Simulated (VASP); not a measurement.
# TiSiAg2O5 (P4/nmm) in VASP: electric field gradients with r2SCAN

Aim: the electric field gradients of TiSiAg2O5 with r2SCAN.

All numbers are computed with VASP 6.6.1; they aren't measurements. Logs are shortened: lines on timing, memory, paths and dates and some standing lists are left out, and cuts for length are marked.

### 1 The cell of the first run

It takes space group P4/nmm (No. 129, tetragonal). The conventional cell has a = 6.559 Å, b = 6.559 Å, c = 5.528 Å, α = 90.00°, β = 90.00°, γ = 90.00°. Within 2.3 Å of Ti (site symmetry 4mm) lie 5 O at 1.71 to 2.00 Å. Si (site symmetry -4m2) has 4 O at 1.65 Å within 2.2 Å. Within 3.4 Å of Ag (site symmetry 2/m) lie 6 O at 2.48 to 2.71 Å and 4 Ag at 3.28 Å and 2 Ti at 3.35 Å. Within 2.2 Å of O (site symmetry m) lie 1 Si at 1.65 Å and 1 Ti at 2.00 Å. O (site symmetry 4mm) has 1 Ti at 1.71 Å within 2.3 Å.

### 2 Electric field gradients, r2SCAN

Input file POSCAR:

```
TiSiAg2O5
1.0
    6.5590720000      0.0000000000      0.0000000000
    0.0000000000      6.5590720000      0.0000000000
    0.0000000000      0.0000000000      5.5276480000
Ti Si Ag O
2 2 4 10
Direct
    0.0000000000      0.5000000000      0.9369180000
    0.5000000000      0.0000000000      0.0630820000
    0.5000000000      0.5000000000      0.0000000000
    0.0000000000      0.0000000000      0.0000000000
    0.2500000000      0.2500000000      0.5000000000
    0.7500000000      0.7500000000      0.5000000000
    0.2500000000      0.7500000000      0.5000000000
    0.7500000000      0.2500000000      0.5000000000
    0.2924930000      0.5000000000      0.8317050000
    0.7075070000      0.5000000000      0.8317050000
    0.7924930000      0.0000000000      0.1682950000
    0.2075070000      0.0000000000      0.1682950000
    0.5000000000      0.7075070000      0.1682950000
    0.5000000000      0.2924930000      0.1682950000
    0.0000000000      0.2075070000      0.8317050000
    0.0000000000      0.7924930000      0.8317050000
    0.0000000000      0.5000000000      0.2465530000
    0.5000000000      0.0000000000      0.7534470000
```

Input file INCAR.step1:

```
  PREC = Accurate
  ENCUT = 580
  ISMEAR = -1
  SIGMA = 0.02
  LREAL = Auto
  LASPH = T
  NELM = 120
  NBANDS = 99
  GGA = PE
  ALGO = Normal
  EDIFF = 1E-5
  LWAVE = T
  LCHARG = F
  GGA_COMPAT = F
```

Input file INCAR.step2:

```
  PREC = Accurate
  ENCUT = 580
  EDIFF = 1E-7
  ISMEAR = -1
  SIGMA = 0.02
  LREAL = Auto
  LASPH = T
  NELM = 120
  ALGO = Normal
  ISIF = 2
  LWAVE = F
  LCHARG = F
  METAGGA = R2SCAN
  LMIXTAU = T
  LEFG = T
  NBANDS = 99
  ISTART = 1
  GGA_COMPAT = F
```

Input file KPOINTS:

```
Automatic mesh
0
Gamma
  3 3 4
```

Potentials or basis: VASP PAW PBE potentials, release 64 (Ti_sv, Si, Ag_sv_GW, O).

The run is started by

```console
cat potpaw_PBE.64/Ti_sv/POTCAR potpaw_PBE.64/Si/POTCAR potpaw_PBE.64/Ag_sv_GW/POTCAR potpaw_PBE.64/O/POTCAR > POTCAR
cp INCAR.step1 INCAR
mpirun -np 1 vasp_std > vasp.out
cp INCAR.step2 INCAR
mpirun -np 1 vasp_std > vasp.out
```

OUTCAR:

```text
PREC = Accurate
   ENCUT = 580
   EDIFF = 1E-7
   ISMEAR = -1
   LREAL = Auto
   LASPH = T
   NELM = 120
   ISIF = 2
   METAGGA = R2SCAN
   ISTART = 1

 ion  position               nearest neighbor table
   1  0.000  0.500  0.937-  17 1.71  10 2.00  15 2.00  16 2.00   9 2.00
   2  0.500  0.000  0.063-  18 1.71  12 2.00  13 2.00  14 2.00  11 2.00
   3  0.500  0.500  0.000-   9 1.65  10 1.65  13 1.65  14 1.65
   4  0.000  0.000  0.000-  11 1.65  12 1.65  15 1.65  16 1.65
   5  0.250  0.250  0.500-
   6  0.750  0.750  0.500-
   7  0.250  0.750  0.500-
   8  0.750  0.250  0.500-
   9  0.292  0.500  0.832-   3 1.65   1 2.00
  10  0.708  0.500  0.832-   3 1.65   1 2.00
  11  0.792  0.000  0.168-   4 1.65   2 2.00
  12  0.208  0.000  0.168-   4 1.65   2 2.00
  13  0.500  0.708  0.168-   3 1.65   2 2.00
  14  0.500  0.292  0.168-   3 1.65   2 2.00
  15  0.000  0.208  0.832-   4 1.65   1 2.00
  16  0.000  0.792  0.832-   4 1.65   1 2.00
  17  0.000  0.500  0.247-   1 1.71
  18  0.500  0.000  0.753-   2 1.71

  LATTYP: Found a simple tetragonal cell.
 ALAT       =     6.5590720000
 C/A-ratio  =     0.8427484864

  Lattice vectors:

 A1 = (   6.5590720000,   0.0000000000,   0.0000000000)
 A2 = (   0.0000000000,   6.5590720000,   0.0000000000)
 A3 = (   0.0000000000,   0.0000000000,   5.5276480000)

Analysis of symmetry for initial positions (statically):
=====================================================================
 Subroutine PRICEL returns:
 Original cell was already a primitive cell.

 Routine SETGRP: Setting up the symmetry group for a
 simple tetragonal supercell.

 Subroutine GETGRP returns: Found 16 space group operations
 (whereof  8 operations were pure point group operations)
 out of a pool of 16 trial point group operations.

The static configuration has the point symmetry D_2d.
 The point group associated with its full space group is D_4h.

Analysis of symmetry for dynamics (positions and initial velocities):
=====================================================================
 Subroutine PRICEL returns:
 Original cell was already a primitive cell.

 Routine SETGRP: Setting up the symmetry group for a
 simple tetragonal supercell.

 Subroutine GETGRP returns: Found 16 space group operations
 (whereof  8 operations were pure point group operations)
 out of a pool of 16 trial point group operations.

The dynamic configuration has the point symmetry D_2d.
 The point group associated with its full space group is D_4h.

 Subroutine INISYM returns: Found 16 space group operations
 (whereof  8 operations are pure point group operations),
 and found     1 'primitive' translations

----------------------------------------------------------------------------------------

                                     Primitive cell

  volume of cell :     237.8073

  direct lattice vectors                    reciprocal lattice vectors
     6.559072000  0.000000000  0.000000000     0.152460592  0.000000000  0.000000000
     0.000000000  6.559072000  0.000000000     0.000000000  0.152460592  0.000000000
     0.000000000  0.000000000  5.527648000     0.000000000  0.000000000  0.180908770

  length of vectors
     6.559072000  6.559072000  5.527648000     0.152460592  0.152460592  0.180908770

  position of ions in fractional coordinates (direct lattice)
     0.000000000  0.500000000  0.936918000
     0.500000000  0.000000000  0.063082000
     0.500000000  0.500000000  0.000000000
     0.000000000  0.000000000  0.000000000
     0.250000000  0.250000000  0.500000000
     0.750000000  0.750000000  0.500000000
[... 10 lines left out ...]
     0.000000000  0.500000000  0.246553000
     0.500000000  0.000000000  0.753447000

  ion indices of the primitive-cell ions
   primitive index   ion index
                 1           1
                 2           2
                 3           3
                 4           4
                 5           5
                 6           6
[... 10 lines left out ...]
                17          17
                18          18

----------------------------------------------------------------------------------------

 KPOINTS: Automatic mesh

Automatic generation of k-mesh.
 Grid dimensions read from file:
 generate k-points for:    3    3    4

 Generating k-lattice:

  Cartesian coordinates                     Fractional coordinates (reciprocal lattice)
     0.050820197  0.000000000  0.000000000     0.333333333  0.000000000  0.000000000
[... 31 lines left out ...]
   NGX,Y,Z   is equivalent  to a cutoff of  13.69, 13.69, 14.44 a.u.
   NGXF,Y,Z  is equivalent  to a cutoff of  27.37, 27.37, 28.87 a.u.
 SYSTEM =  unknown system
   PREC   = accura    normal or accurate (medium, high low for compatibility)
   ISTART =      1    job   : 0-new  1-cont  2-samecut
   ICHARG =      0    charge: 1-file 2-atom 10-const
   ISPIN  =      1    spin polarized calculation?
   LNONCOLLINEAR =      F non collinear calculations
   LSORBIT =      F    spin-orbit coupling
   LASPH  =      T    aspherical Exc in radial PAW
   ENCUT  =  580.0 eV  42.63 Ry    6.53 a.u.  12.88 12.88 10.85*2*pi/ulx,y,z
   NELM   =    120;   NELMIN=  2; NELMDL=  0     # of ELM steps
   EDIFF  = 0.1E-06   stopping-criterion for ELM
   LREAL  =      T    real-space projection
   EDIFFG = 0.1E-05   stopping-criterion for IOM
   NSW    =      0    number of steps for IOM
   IBRION =     -1    ionic relax: 0-MD 1-quasi-New 2-CG
   NFREE  =      0    steps in history (QN), initial steepest desc. (CG)
   ISIF   =      2    stress and relaxation
   ISYM   =      2    0-nonsym 1-usesym 2-fastsym
   POTIM  = 0.5000    time-step for ionic-motion
   TEBEG  =    0.0;   TEEND  =   0.0 temperature during run
   PSTRESS=    0.0 pullay stress
   NELECT =     168.0000    total number of electrons
   NUPDOWN=      -1.0000    fix difference up-down
   EMIN   =  10.00;   EMAX   =-10.00  energy-range for DOS
   EFERMI =   0.00;   METHOD = LEGACY
   ISMEAR =    -1;   SIGMA  =   0.02  broadening in eV -4-tet -1-fermi 0-gaus
   EFERMI_NEDOS =   21; number of points for ismear=-14 and -15
   IALGO  =     38    algorithm
   IMIX   =      4    mixing-type and parameters
     AMIX     =   0.40;   BMIX     =  1.00
     AMIX_MAG =   1.60;   BMIX_MAG =  1.00
  volume/ion in A,a.u.               =      13.21        89.16
  Fermi-wavevector in a.u.,A,eV,Ry     =   1.458040  2.755297 28.924375  2.125882
  Thomas-Fermi vector in A             =   2.574771
   LORBIT       =      0    0 simple, 1 ext, 2 COOP (PROOUT), +10 PAW based schemes
   METAGGA = R2SCAN    functional components
   LHFCALC =     F    Hartree Fock is set to
   AEXX    =    0.0000 exact exchange contribution
   IVDW    =     0    specifies the selected vdW correction
   LEPSILON=     F    determine dielectric tensor
   LRPA    =     F    only Hartree local field effects (RPA)
 non-spin polarized calculation
  energy-cutoff  :      580.00
  volume of cell :      237.81
 maximum number of plane-waves:      7582
 NGX is ok and might be reduce to    54
   NGX = 25   NGY = 25   NGZ = 21

 number of electron     168.0000062 magnetization

 Free energy of the ion-electron system (eV)
  ---------------------------------------------------
  ext. energy  EPLUGINS =         0.00000000
  ---------------------------------------------------
  free energy    TOTEN  =      -218.73938954 eV

  energy without entropy =     -218.73938954  energy(sigma->0) =     -218.73938954

 E-fermi :   4.2986     XC(G=0): -11.2424

 val. band max:        3.6351570101   @ k =   0.0000   0.0000   0.0000
 cond. band min:       5.4213344533   @ k =   0.0000   0.0000   0.0000
 fundamental gap:      1.7861774432
 Fermi energy:         4.2985840067

 k-point     1 :       0.0000    0.0000    0.0000
  band No.  band energies     occupation
      1     -88.3077      2.00000
      2     -88.3068      2.00000
      3     -88.3068      2.00000
      4     -88.3060      2.00000
      5     -55.7275      2.00000
      6     -55.7274      2.00000
[... 880 lines left out ...]
     95       8.5632      0.00000
     96       8.6862      0.00000
 [bands above 96 left out]

------------------------ aborting loop because EDIFF is reached ----------------------------------------

  FORCE on cell =-STRESS in cart. coord.  units (eV):
  Direction    XX          YY          ZZ          XY          YZ          ZX
  --------------------------------------------------------------------------------------
  -------------------------------------------------------------------------------------
  Total       -8.1439373     -8.1439373     -8.0301161      0.0000000      0.0000000      0.0000000
  in kB      -54.8680884    -54.8680884    -54.1012415      0.0000000      0.0000000      0.0000000
  external PRESSURE =     -54.6124728 kB  Pullay stress =       0.0000000 kB

 VOLUME and BASIS-vectors are now :
 -----------------------------------------------------------------------------
  energy-cutoff  :      580.00
  volume of cell :      237.81
      direct lattice vectors                 reciprocal lattice vectors
     6.559072000  0.000000000  0.000000000     0.152460592  0.000000000  0.000000000
     0.000000000  6.559072000  0.000000000     0.000000000  0.152460592  0.000000000
     0.000000000  0.000000000  5.527648000     0.000000000  0.000000000  0.180908770

 POSITION                                       TOTAL-FORCE (eV/Angst)
 -----------------------------------------------------------------------------------
      0.00000      3.27954      5.17895        -0.000000     -0.000000      0.074961
      3.27954      0.00000      0.34870         0.000000      0.000000     -0.074961
      3.27954      3.27954      0.00000        -0.000000      0.000000      0.000000
      0.00000      0.00000      0.00000         0.000000     -0.000000      0.000000
      1.63977      1.63977      2.76382         0.000000      0.000000      0.000000
      4.91930      4.91930      2.76382        -0.000000      0.000000      0.000000
[... 10 lines left out ...]
      0.00000      3.27954      1.36286         0.000000      0.000000     -0.211402
      3.27954      0.00000      4.16479        -0.000000      0.000000      0.211402
 -----------------------------------------------------------------------------------
    total drift:                                0.000000      0.000000      0.000000

  FREE ENERGIE OF THE ION-ELECTRON SYSTEM (eV)
  ---------------------------------------------------
  free  energy   TOTEN  =      -218.7393895441 eV

  energy  without entropy=     -218.7393895441  energy(sigma->0) =     -218.73938954

 Electric field gradients (V/A^2)
---------------------------------------------------------------------
 ion       V_xx      V_yy      V_zz      V_xy      V_xz      V_yz
---------------------------------------------------------------------
   1      -6.429    -6.429    12.857     0.000     0.000     0.000
   2      -6.429    -6.429    12.857     0.000    -0.000    -0.000
   3      -5.559    -5.559    11.119     0.000    -0.000    -0.000
   4      -5.559    -5.559    11.119     0.000     0.000    -0.000
   5      28.419    28.419   -56.839   -20.569    25.796   -25.796
   6      28.419    28.419   -56.839   -20.569   -25.796    25.796
[... 10 lines left out ...]
  17       4.390     4.390    -8.780     0.000     0.000     0.000
  18       4.390     4.390    -8.780     0.000    -0.000     0.000
---------------------------------------------------------------------

 Electric field gradients after diagonalization (V/A^2)
 (convention: |V_zz| > |V_xx| > |V_yy|)
----------------------------------------------------------------------
 ion       V_xx      V_yy      V_zz     asymmetry (V_yy - V_xx)/ V_zz
----------------------------------------------------------------------
   1      -6.429    -6.429    12.857       0.000
   2      -6.429    -6.429    12.857       0.000
   3      -5.559    -5.559    11.119       0.000
   4      -5.559    -5.559    11.119       0.000
   5      60.345     7.851   -68.196       0.770
   6      60.345     7.851   -68.196       0.770
[... 10 lines left out ...]
  17       4.390     4.390    -8.780       0.000
  18       4.390     4.390    -8.780       0.000
----------------------------------------------------------------------

           NMR quadrupolar parameters

 Cq : quadrupolar parameter    Cq=e*Q*V_zz/h
 eta: asymmetry parameters     (V_yy - V_xx)/ V_zz
 Q  : nuclear electric quadrupole moment in mb (millibarn)
----------------------------------------------------------------------
 ion       Cq(MHz)       eta       Q (mb)
----------------------------------------------------------------------
   1       0.031       0.000       1.000
   2       0.031       0.000       1.000
   3       0.027       0.000       1.000
   4       0.027       0.000       1.000
   5      -0.165       0.770       1.000
   6      -0.165       0.770       1.000
[... 10 lines left out ...]
  17      -0.021       0.000       1.000
  18      -0.021       0.000       1.000
----------------------------------------------------------------------
```

Run time: 29 min. Hardware: 1 thread of Intel Xeon Platinum 8259CL at 2.50GHz (Skylake/Cascade Lake), shared host; peak memory 0.52 GiB.

What came out:

```yaml
Free_energy: -218.7394 eV
Pressure: -5.5 GPa
Largest_force: 0.218 eV/Å
Band_gap_on_the_k_mesh: 1.79 eV
Largest_electric_field_gradient_by_atom: Ti +12.9; Si +11.1; Ag -68.2; O +50.4, -8.8 (each value once) V/Å²
```

Forces in eV/Å, atoms in the order of the input:
```
Ti   0.000  0.000  0.075
Ti   0.000  0.000 -0.075
Si   0.000  0.000  0.000
Si   0.000  0.000  0.000
Ag   0.000  0.000  0.000
Ag   0.000  0.000  0.000
Ag   0.000  0.000  0.000
Ag   0.000  0.000  0.000
O    0.152  0.000  0.157
O   -0.152  0.000  0.157
O    0.152  0.000 -0.157
O   -0.152  0.000 -0.157
O    0.000 -0.152 -0.157
O    0.000  0.152 -0.157
O    0.000 -0.152  0.157
O    0.000  0.152  0.157
O    0.000  0.000 -0.211
O    0.000  0.000  0.211
```

Stress tensor (GPa, compression positive):
```
-5.49  0.00  0.00
 0.00 -5.49  0.00
 0.00  0.00 -5.41
```

Levels at points of the mesh, in eV from the valence-band top:
| k point | band 80 | band 81 | band 82 | band 83 | band 84 | band 85 | band 86 | band 87 | band 88 | band 89 |
| --- | --- | --- | --- | --- | --- | --- | --- | --- | --- | --- |
| (0.00, 0.00, 0.00) | -1.02 | -0.77 | -0.77 | -0.44 | 0.00 | 1.79 | 2.81 | 2.94 | 3.57 | 3.61 |
| (0.00, 0.00, 0.50) | -0.90 | -0.90 | -0.73 | -0.25 | -0.25 | 2.79 | 2.94 | 3.28 | 3.63 | 3.63 |

Electric field gradients, principal values (V/Å²):
| atom | least | middle | greatest (by size) |
| --- | --- | --- | --- |
| 1 Ti | -6.429 | -6.429 | 12.857 |
| 2 Ti | -6.429 | -6.429 | 12.857 |
| 3 Si | -5.559 | -5.559 | 11.119 |
| 4 Si | -5.559 | -5.559 | 11.119 |
| 5 Ag | 7.851 | 60.345 | -68.196 |
| 6 Ag | 7.851 | 60.345 | -68.196 |
| 7 Ag | 7.851 | 60.345 | -68.196 |
| 8 Ag | 7.851 | 60.345 | -68.196 |
| 9 O | -2.334 | -48.106 | 50.441 |
| 10 O | -2.334 | -48.106 | 50.441 |
| 11 O | -2.334 | -48.106 | 50.441 |
| 12 O | -2.334 | -48.106 | 50.441 |
| 13 O | -2.334 | -48.106 | 50.441 |
| 14 O | -2.334 | -48.106 | 50.441 |
| 15 O | -2.334 | -48.106 | 50.441 |
| 16 O | -2.334 | -48.106 | 50.441 |
| 17 O | 4.390 | 4.390 | -8.780 |
| 18 O | 4.390 | 4.390 | -8.780 |

Caveat: the cell stands under tension; without QUAD_EFG the Cq values of the log hold for a quadrupole moment of 1 mb, not for the nuclei; the PAW data sets were made with another functional, which shifts forces and pressure a little.
